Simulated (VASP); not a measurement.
TaAgO3:

```xyz
10
Lattice="2.7641 1.5958 4.5720 -2.7641 1.5958 4.5720 0.0000 -3.1917 4.5720" Properties=species:S:1:pos:R:3 pbc="T T T"
Ta    0.0000    0.0000    0.0000
Ta    0.0000    0.0000    6.8580
Ag    0.0000    0.0000    3.4180
Ag    0.0000    0.0000   10.2760
O     0.3038    1.6423    8.0147
O    -1.5741   -0.5581    8.0147
O     1.2704   -1.0842    8.0147
O     1.4937    0.5116    5.7287
O    -0.3038   -1.5494    5.7287
O    -1.1899    1.0378    5.7287
```

| Quantity | Value |
| --- | --- |
| Program | VASP 6.6.1 |
| Task | relaxation of cell and atoms |
| Functional | PBEsol |
| Potentials or basis | VASP PAW PBE potentials, release 64 (Ta_pv, Ag, O) |
| Cutoff | 600 eV |
| k mesh | 6 × 6 × 6 |
| Occupations | gaussian, width 0.03 eV |
| Spin | no spin polarisation |

At the start: pressure 0.6 GPa; volume 12.10 Å³/atom.

Question: How do energy, volume and symmetry change on relaxing?

Answer: Over 18 steps the energy falls by 15.9 meV/atom and the volume is 11.96 Å³/atom (-1.1 %); space group R-3c (No. 167, to 0.05 Å).

Step by step:
| step | energy change (eV) | largest force (eV/Å) | pressure (GPa) | volume (Å³) |
| --- | --- | --- | --- | --- |
| 1 | 0.0000 | 0.7967 | 0.58 | 121.00 |
| 2 | -0.1096 | 0.1709 | -1.98 | 121.77 |
| 3 | -0.1119 | 0.1127 | -2.31 | 121.92 |
| 4 | -0.1071 | 0.2797 | 3.31 | 118.93 |
| 5 | -0.1239 | 0.1700 | 0.18 | 120.53 |
| 6 | -0.1326 | 0.1457 | 0.24 | 120.36 |
| 7 | -0.1484 | 0.1271 | 0.52 | 119.85 |
| 8 | -0.1273 | 0.2960 | 1.32 | 118.82 |
| 9 | -0.1501 | 0.1468 | 0.70 | 119.64 |
| 10 | -0.1547 | 0.0822 | -0.76 | 120.21 |
| 11 | -0.1547 | 0.0824 | -0.77 | 120.21 |
| 12 | -0.1584 | 0.0104 | -0.24 | 119.80 |
| 13 | -0.1587 | 0.0183 | -0.06 | 119.66 |
| 14 | -0.1590 | 0.0087 | 0.07 | 119.59 |
| 15 | -0.1590 | 0.0096 | 0.21 | 119.51 |
| 16 | -0.1590 | 0.0062 | 0.15 | 119.53 |
| 17 | -0.1591 | 0.0098 | -0.16 | 119.69 |
| 18 | -0.1591 | 0.0068 | -0.01 | 119.62 |

Final structure:
```
CELL_PARAMETERS angstrom
2.73810 1.58084 4.60583
-2.73810 1.58084 4.60583
0.00000 -3.16168 4.60583
ATOMIC_POSITIONS crystal
Ta 0.00066 0.00066 0.00066
Ta 0.50066 0.50066 0.50066
Ag 0.25020 0.25020 0.25020
Ag 0.75020 0.75020 0.75020
O 0.81958 0.68152 0.25024
O 0.25024 0.81958 0.68152
O 0.68152 0.25024 0.81958
O 0.75024 0.18152 0.31958
O 0.18152 0.31958 0.75024
O 0.31958 0.75024 0.18152
```

Caveat: the PAW data sets were made with another functional, which shifts forces and pressure a little.

The PBEsol cell relaxation behind this (10 atoms in its input) needed 6.1 min on 8 MPI ranks of Intel Xeon Platinum 8488C (Sapphire Rapids). Launch command: `mpirun -np 8 vasp_std > vasp.out`. The host was shared with other jobs.
